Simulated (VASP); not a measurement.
# TiRh (P4/mmm) in VASP: further runs

TiRh is run at these levels: PBEsol; tasks: single point.

All numbers are computed with VASP 6.6.1; they aren't measurements. Logs are shortened: lines on timing, memory, paths and dates and some standing lists are left out, and cuts for length are marked.

## 1. The cell of the first run

The structure is tetragonal, space group P4/mmm (No. 123). Conventional cell: a = 2.988 Å, b = 2.988 Å, c = 3.266 Å, α = 90.00°, β = 90.00°, γ = 90.00°. Within 3.5 Å of Ti (site symmetry 4/mmm) lie 8 Rh at 2.67 Å and 6 Ti at 2.99 to 3.27 Å. Rh (site symmetry 4/mmm) has 8 Ti at 2.67 Å and 6 Rh at 2.99 to 3.27 Å within 3.5 Å.

## 2. Single point, PBEsol (strain +0.000 along x and y, -0.025 along z)

File INCAR:

```
PREC     = Accurate       # precision mode
ENCUT    = 520            # plane-wave cutoff, eV
EDIFF    = 1E-6           # SCF threshold, eV
ISMEAR   = 0              # smearing method
SIGMA    = 0.15           # smearing width, eV
LREAL    = False          # projectors in reciprocal space
LASPH    = True           # aspherical terms in the spheres
NELM     = 100            # most SCF steps
ALGO     = Fast           # electronic algorithm
ISIF     = 2              # what is computed and relaxed
LWAVE    = False          # write WAVECAR
LCHARG   = False          # write CHGCAR
GGA      = PS             # functional
NBANDS   = 20             # bands
```

File KPOINTS:

```
regular mesh
0
Gamma
  16 16 14
```

File POSCAR:

```
TiRh
1.0
    2.9880000000      0.0000000000      0.0000000000
    0.0000000000      2.9880000000      0.0000000000
    0.0000000000      0.0000000000      3.2662500000
Ti Rh
1 1
Direct
    0.5000000000      0.5000000000      0.5000000000
    0.0000000000      0.0000000000      0.0000000000
```

Potentials or basis: VASP PAW PBE potentials, release 64 (Ti_sv, Rh_pv).

On the command line:

```console
cat potpaw_PBE.64/Ti_sv/POTCAR potpaw_PBE.64/Rh_pv/POTCAR > POTCAR
mpirun -np 1 vasp_std > vasp.out
```

OUTCAR:

```text
PREC = Accurate
   ENCUT = 520
   EDIFF = 1E-6
   ISMEAR = 0
   LREAL = False
   LASPH = True
   NELM = 100
   ISIF = 2
   GGA = PS

 ion  position               nearest neighbor table
   1  0.500  0.500  0.500-   2 2.67   2 2.67   2 2.67   2 2.67   2 2.67   2 2.67   2 2.67   2 2.67

   2  0.000  0.000  0.000-   1 2.67   1 2.67   1 2.67   1 2.67   1 2.67   1 2.67   1 2.67   1 2.67

  LATTYP: Found a simple tetragonal cell.
 ALAT       =     2.9880000000
 C/A-ratio  =     1.0931224900

  Lattice vectors:

 A1 = (   2.9880000000,   0.0000000000,   0.0000000000)
 A2 = (   0.0000000000,   2.9880000000,   0.0000000000)
 A3 = (   0.0000000000,   0.0000000000,   3.2662500000)

Analysis of symmetry for initial positions (statically):
=====================================================================
 Subroutine PRICEL returns:
 Original cell was already a primitive cell.

 Routine SETGRP: Setting up the symmetry group for a
 simple tetragonal supercell.

 Subroutine GETGRP returns: Found 16 space group operations
 (whereof 16 operations were pure point group operations)
 out of a pool of 16 trial point group operations.

The static configuration has the point symmetry D_4h.

Analysis of symmetry for dynamics (positions and initial velocities):
=====================================================================
 Subroutine PRICEL returns:
 Original cell was already a primitive cell.

 Routine SETGRP: Setting up the symmetry group for a
 simple tetragonal supercell.

 Subroutine GETGRP returns: Found 16 space group operations
 (whereof 16 operations were pure point group operations)
 out of a pool of 16 trial point group operations.

The dynamic configuration has the point symmetry D_4h.

 Subroutine INISYM returns: Found 16 space group operations
 (whereof 16 operations are pure point group operations),
 and found     1 'primitive' translations

----------------------------------------------------------------------------------------

                                     Primitive cell

  volume of cell :      29.1616

  direct lattice vectors                    reciprocal lattice vectors
     2.988000000  0.000000000  0.000000000     0.334672021  0.000000000  0.000000000
     0.000000000  2.988000000  0.000000000     0.000000000  0.334672021  0.000000000
     0.000000000  0.000000000  3.266250000     0.000000000  0.000000000  0.306161500

  length of vectors
     2.988000000  2.988000000  3.266250000     0.334672021  0.334672021  0.306161500

  position of ions in fractional coordinates (direct lattice)
     0.500000000  0.500000000  0.500000000
     0.000000000  0.000000000  0.000000000

  ion indices of the primitive-cell ions
   primitive index   ion index
                 1           1
                 2           2

----------------------------------------------------------------------------------------

 KPOINTS: regular mesh

Automatic generation of k-mesh.
 Grid dimensions read from file:
 generate k-points for:   16   16   14

 Generating k-lattice:

  Cartesian coordinates                     Fractional coordinates (reciprocal lattice)
     0.020917001  0.000000000  0.000000000     0.062500000  0.000000000  0.000000000
     0.000000000  0.020917001  0.000000000     0.000000000  0.062500000  0.000000000
     0.000000000  0.000000000  0.021868679     0.000000000  0.000000000  0.071428571

  Length of vectors
     0.020917001  0.020917001  0.021868679

  Shift w.r.t. Gamma in fractional coordinates (k-lattice)
     0.000000000  0.000000000  0.000000000

 Subroutine IBZKPT returns following result:
 ===========================================

 Found    360 irreducible k-points:

 Following reciprocal coordinates:
            Coordinates               Weight
  0.000000  0.000000  0.000000      1.000000
  0.062500  0.000000  0.000000      4.000000
  0.125000  0.000000  0.000000      4.000000
  0.187500  0.000000  0.000000      4.000000
  0.250000  0.000000  0.000000      4.000000
  0.312500  0.000000  0.000000      4.000000
[... 16 lines left out ...]
  0.437500  0.125000  0.000000      8.000000
  0.500000  0.125000  0.000000      4.000000
 [... further k-points ...]
   k-points           NKPTS =    360   k-points in BZ     NKDIM =    360   number of bands    NBANDS=     20
   number of dos      NEDOS =    301   number of ions     NIONS =      2
   total plane-waves  NPLWV =  13824
   dimension x,y,z NGX =    24 NGY =   24 NGZ =   24
   dimension x,y,z NGXF=    48 NGYF=   48 NGZF=   48
   ions per type =               1   1
   NGX,Y,Z   is equivalent  to a cutoff of  13.35, 13.35, 12.22 a.u.
   NGXF,Y,Z  is equivalent  to a cutoff of  26.71, 26.71, 24.43 a.u.
 SYSTEM =  unknown system
   PREC   = accura    normal or accurate (medium, high low for compatibility)
   ISTART =      0    job   : 0-new  1-cont  2-samecut
   ICHARG =      2    charge: 1-file 2-atom 10-const
   ISPIN  =      1    spin polarized calculation?
   LNONCOLLINEAR =      F non collinear calculations
   LSORBIT =      F    spin-orbit coupling
   LASPH  =      T    aspherical Exc in radial PAW
   ENCUT  =  520.0 eV  38.22 Ry    6.18 a.u.   5.56  5.56  6.07*2*pi/ulx,y,z
   NELM   =    100;   NELMIN=  2; NELMDL= -5     # of ELM steps
   EDIFF  = 0.1E-05   stopping-criterion for ELM
   LREAL  =      F    real-space projection
   EDIFFG = 0.1E-04   stopping-criterion for IOM
   NSW    =      0    number of steps for IOM
   IBRION =     -1    ionic relax: 0-MD 1-quasi-New 2-CG
   NFREE  =      0    steps in history (QN), initial steepest desc. (CG)
   ISIF   =      2    stress and relaxation
   ISYM   =      2    0-nonsym 1-usesym 2-fastsym
   POTIM  = 0.5000    time-step for ionic-motion
   TEBEG  =    0.0;   TEEND  =   0.0 temperature during run
   PSTRESS=    0.0 pullay stress
   NELECT =      27.0000    total number of electrons
   NUPDOWN=      -1.0000    fix difference up-down
   EMIN   =  10.00;   EMAX   =-10.00  energy-range for DOS
   EFERMI =   0.00;   METHOD = LEGACY
   ISMEAR =     0;   SIGMA  =   0.15  broadening in eV -4-tet -1-fermi 0-gaus
   EFERMI_NEDOS =   21; number of points for ismear=-14 and -15
   IALGO  =     68    algorithm
   IMIX   =      4    mixing-type and parameters
     AMIX     =   0.40;   BMIX     =  1.00
     AMIX_MAG =   1.60;   BMIX_MAG =  1.00
  volume/ion in A,a.u.               =      14.58        98.40
  Fermi-wavevector in a.u.,A,eV,Ry     =   1.595607  3.015260 34.639904  2.545961
  Thomas-Fermi vector in A             =   2.693499
   LORBIT       =      0    0 simple, 1 ext, 2 COOP (PROOUT), +10 PAW based schemes
   GGA     = PS    functional components
   LHFCALC =     F    Hartree Fock is set to
   AEXX    =    0.0000 exact exchange contribution
   IVDW    =     0    specifies the selected vdW correction
   LEPSILON=     F    determine dielectric tensor
   LRPA    =     F    only Hartree local field effects (RPA)
 non-spin polarized calculation
 RMM-DIIS sequential band-by-band and
 Gauss-broadening in eV      SIGMA  =   0.15
  energy-cutoff  :      520.00
  volume of cell :       29.16
 maximum number of plane-waves:       816
 NGX is ok and might be reduce to    24
   NGX = 11   NGY = 11   NGZ = 13

 number of electron      27.0000000 magnetization

 Free energy of the ion-electron system (eV)
  ---------------------------------------------------
  ext. energy  EPLUGINS =         0.00000000
  ---------------------------------------------------
  free energy    TOTEN  =       -17.96397298 eV

  energy without entropy =      -17.93456463  energy(sigma->0) =      -17.94926881

 E-fermi :  11.0105     XC(G=0): -13.1746

 val. band max:       11.0076935355   @ k =   0.5000   0.1250   0.5000
 cond. band min:      11.0159713616   @ k =   0.4375   0.4375   0.0714
 fundamental gap:      0.0082778261
 Fermi energy:        11.0105360888

 k-point     1 :       0.0000    0.0000    0.0000
  band No.  band energies     occupation
      1     -46.2536      2.00000
      2     -35.8009      2.00000
      3     -35.7772      2.00000
      4     -35.7772      2.00000
      5     -22.5272      2.00000
      6     -22.4425      2.00000
[... 12 lines left out ...]
     19      18.0289      0.00000
     20      20.7025      0.00000

 k-point     2 :       0.0625    0.0000    0.0000
  band No.  band energies     occupation
      1     -46.2526      2.00000
      2     -35.8003      2.00000
      3     -35.7820      2.00000
      4     -35.7767      2.00000
      5     -22.5269      2.00000
      6     -22.4543      2.00000
[... 12 lines left out ...]
     19      18.3183      0.00000
     20      20.3498      0.00000

 k-point     3 :       0.1250    0.0000    0.0000
  band No.  band energies     occupation
      1     -46.2497      2.00000
      2     -35.7985      2.00000
      3     -35.7957      2.00000
      4     -35.7752      2.00000
      5     -22.5258      2.00000
      6     -22.4878      2.00000
[... 12 lines left out ...]
     19      19.0656      0.00000
     20      19.4557      0.00000

 k-point     4 :       0.1875    0.0000    0.0000
  band No.  band energies     occupation
      1     -46.2453      2.00000
      2     -35.8162      2.00000
      3     -35.7959      2.00000
      4     -35.7730      2.00000
      5     -22.5376      2.00000
      6     -22.5243      2.00000
[... 12 lines left out ...]
     19      18.3111      0.00000
     20      20.0845      0.00000

 k-point     5 :       0.2500    0.0000    0.0000
  band No.  band energies     occupation
      1     -46.2401      2.00000
      2     -35.8402      2.00000
      3     -35.7927      2.00000
      4     -35.7703      2.00000
      5     -22.5960      2.00000
      6     -22.5225      2.00000
[... 12 lines left out ...]
     19      17.1262      0.00000
     20      21.2602      0.00000
[... 353 lines left out ...]
      6     -22.5170      2.00000
[... 12 lines left out ...]
     19      16.4426      0.00000
     20      22.8201      0.00000

 k-point    22 :       0.3750    0.1250    0.0000
  band No.  band energies     occupation
      1     -46.2258      2.00000
      2     -35.8839      2.00000
      3     -35.7856      2.00000
      4     -35.7850      2.00000
      5     -22.6948      2.00000
      6     -22.5149      2.00000
[... 12 lines left out ...]
     19      15.4673      0.00000
     20      23.8680      0.00000

 k-point    23 :       0.4375    0.1250    0.0000
  band No.  band energies     occupation
      1     -46.2228      2.00000
      2     -35.8976      2.00000
      3     -35.7843      2.00000
      4     -35.7833      2.00000
      5     -22.7264      2.00000
      6     -22.5135      2.00000
[... 12 lines left out ...]
     19      14.8382      0.00000
     20      24.6640      0.00000

 k-point    24 :       0.5000    0.1250    0.0000
  band No.  band energies     occupation
      1     -46.2217      2.00000
      2     -35.9024      2.00000
      3     -35.7839      2.00000
      4     -35.7827      2.00000
      5     -22.7374      2.00000
      6     -22.5130      2.00000
[... 12 lines left out ...]
     19      14.6307      0.00000
     20      25.5601      0.00000

 [... further k-points ...]
[... 5 lines left out ...]
  --------------------------------------------------------------------------------------
  -------------------------------------------------------------------------------------
  Total       -0.5469766     -0.5469766      0.0854130      0.0000000      0.0000000     -0.0000000
  in kB      -30.0516750    -30.0516750      4.6927144      0.0000000      0.0000000     -0.0000000
  external PRESSURE =     -18.4702119 kB  Pullay stress =       0.0000000 kB

 VOLUME and BASIS-vectors are now :
 -----------------------------------------------------------------------------
  energy-cutoff  :      520.00
  volume of cell :       29.16
      direct lattice vectors                 reciprocal lattice vectors
     2.988000000  0.000000000  0.000000000     0.334672021  0.000000000  0.000000000
     0.000000000  2.988000000  0.000000000     0.000000000  0.334672021  0.000000000
     0.000000000  0.000000000  3.266250000     0.000000000  0.000000000  0.306161500

 POSITION                                       TOTAL-FORCE (eV/Angst)
 -----------------------------------------------------------------------------------
      1.49400      1.49400      1.63312         0.000000      0.000000      0.000000
      0.00000      0.00000      0.00000         0.000000      0.000000      0.000000
 -----------------------------------------------------------------------------------
    total drift:                                0.000000      0.000000     -0.000000

  FREE ENERGIE OF THE ION-ELECTRON SYSTEM (eV)
  ---------------------------------------------------
  free  energy   TOTEN  =       -17.9639729822 eV

  energy  without entropy=      -17.9345646322  energy(sigma->0) =      -17.94926881
```

Run time: 2.6 min. Hardware: 1 thread of Intel Xeon 6975P-C (Granite Rapids), shared host; peak memory 0.31 GiB.

Results:

```yaml
Free_energy: -17.9640 eV
Pressure: -1.8 GPa
Band_gap_on_the_k_mesh: zero (an odd number of electrons rules out a gap without spin polarisation)
```

Caveat: the cell differs from its parent crystal (strain +0.000 along x and y, -0.025 along z); the PAW data sets were made with another functional, which shifts forces and pressure a little.

## 3. Single point, PBEsol (strain -0.025 along x and y, +0.025 along z)

File INCAR:

```
PREC     = Accurate       # precision mode
ENCUT    = 520            # plane-wave cutoff, eV
EDIFF    = 1E-6           # SCF threshold, eV
ISMEAR   = 0              # smearing method
SIGMA    = 0.15           # smearing width, eV
LREAL    = F              # projectors in reciprocal space
LASPH    = T              # aspherical terms in the spheres
NELM     = 80             # most SCF steps
ALGO     = Fast           # electronic algorithm
ISIF     = 2              # what is computed and relaxed
LWAVE    = F              # write WAVECAR
LCHARG   = T              # write CHGCAR
GGA      = PS             # functional
LELF     = T              # ELF
LVHAR    = T            
NBANDS   = 20             # bands
```

File KPOINTS:

```
Automatic mesh
0
Gamma
  16 16 14
```

File POSCAR:

```
TiRh
1.0
    2.9133000000      0.0000000000      0.0000000000
    0.0000000000      2.9133000000      0.0000000000
    0.0000000000      0.0000000000      3.4337500000
Ti Rh
1 1
Direct
    0.5000000000      0.5000000000      0.5000000000
    0.0000000000      0.0000000000      0.0000000000
```

Potentials or basis: VASP PAW PBE potentials, release 64 (Ti_sv, Rh_pv).

On the command line:

```console
cat potpaw_PBE.64/Ti_sv/POTCAR potpaw_PBE.64/Rh_pv/POTCAR > POTCAR
mpirun -np 1 vasp_std > vasp.out
```

Run time: 3.3 min. Hardware: 1 thread of Intel Xeon 6975P-C (Granite Rapids), shared host; peak memory 0.31 GiB.

It converged, with:

| Item | Value |
| --- | --- |
| Free energy | -17.9750 eV |
| Pressure | -2.0 GPa |
| Band gap on the k mesh | zero (an odd number of electrons rules out a gap without spin polarisation) |

Stress tensor (GPa, compression positive):
```
-1.40  0.00  0.00
 0.00 -1.40  0.00
 0.00  0.00 -3.33
```

Levels at points of the mesh, in eV from the Fermi level:
```tsv
k point	band 10	band 11	band 12	band 13	band 14	band 15	band 16	band 17
(0.00, 0.00, 0.00)	-5.09	-2.39	-2.39	-1.43	0.18	1.41	2.74	2.88
(0.50, 0.00, 0.00)	-3.18	-3.09	-2.28	-1.57	-0.84	-0.34	0.82	1.64
(0.50, 0.50, 0.00)	-4.33	-4.33	-0.11	1.03	1.85	1.85	2.43	3.06
(0.00, 0.00, 0.50)	-3.96	-2.06	-2.06	-1.28	-1.09	-0.76	1.07	1.07
(0.50, 0.00, 0.50)	-3.07	-2.90	-1.58	0.42	0.62	0.63	0.67	2.74
(0.50, 0.50, 0.50)	-3.78	-2.14	-1.42	-1.42	-1.04	-0.09	2.29	3.19
```

Caveat: the cell differs from its parent crystal (strain -0.025 along x and y, +0.025 along z); the PAW data sets were made with another functional, which shifts forces and pressure a little.
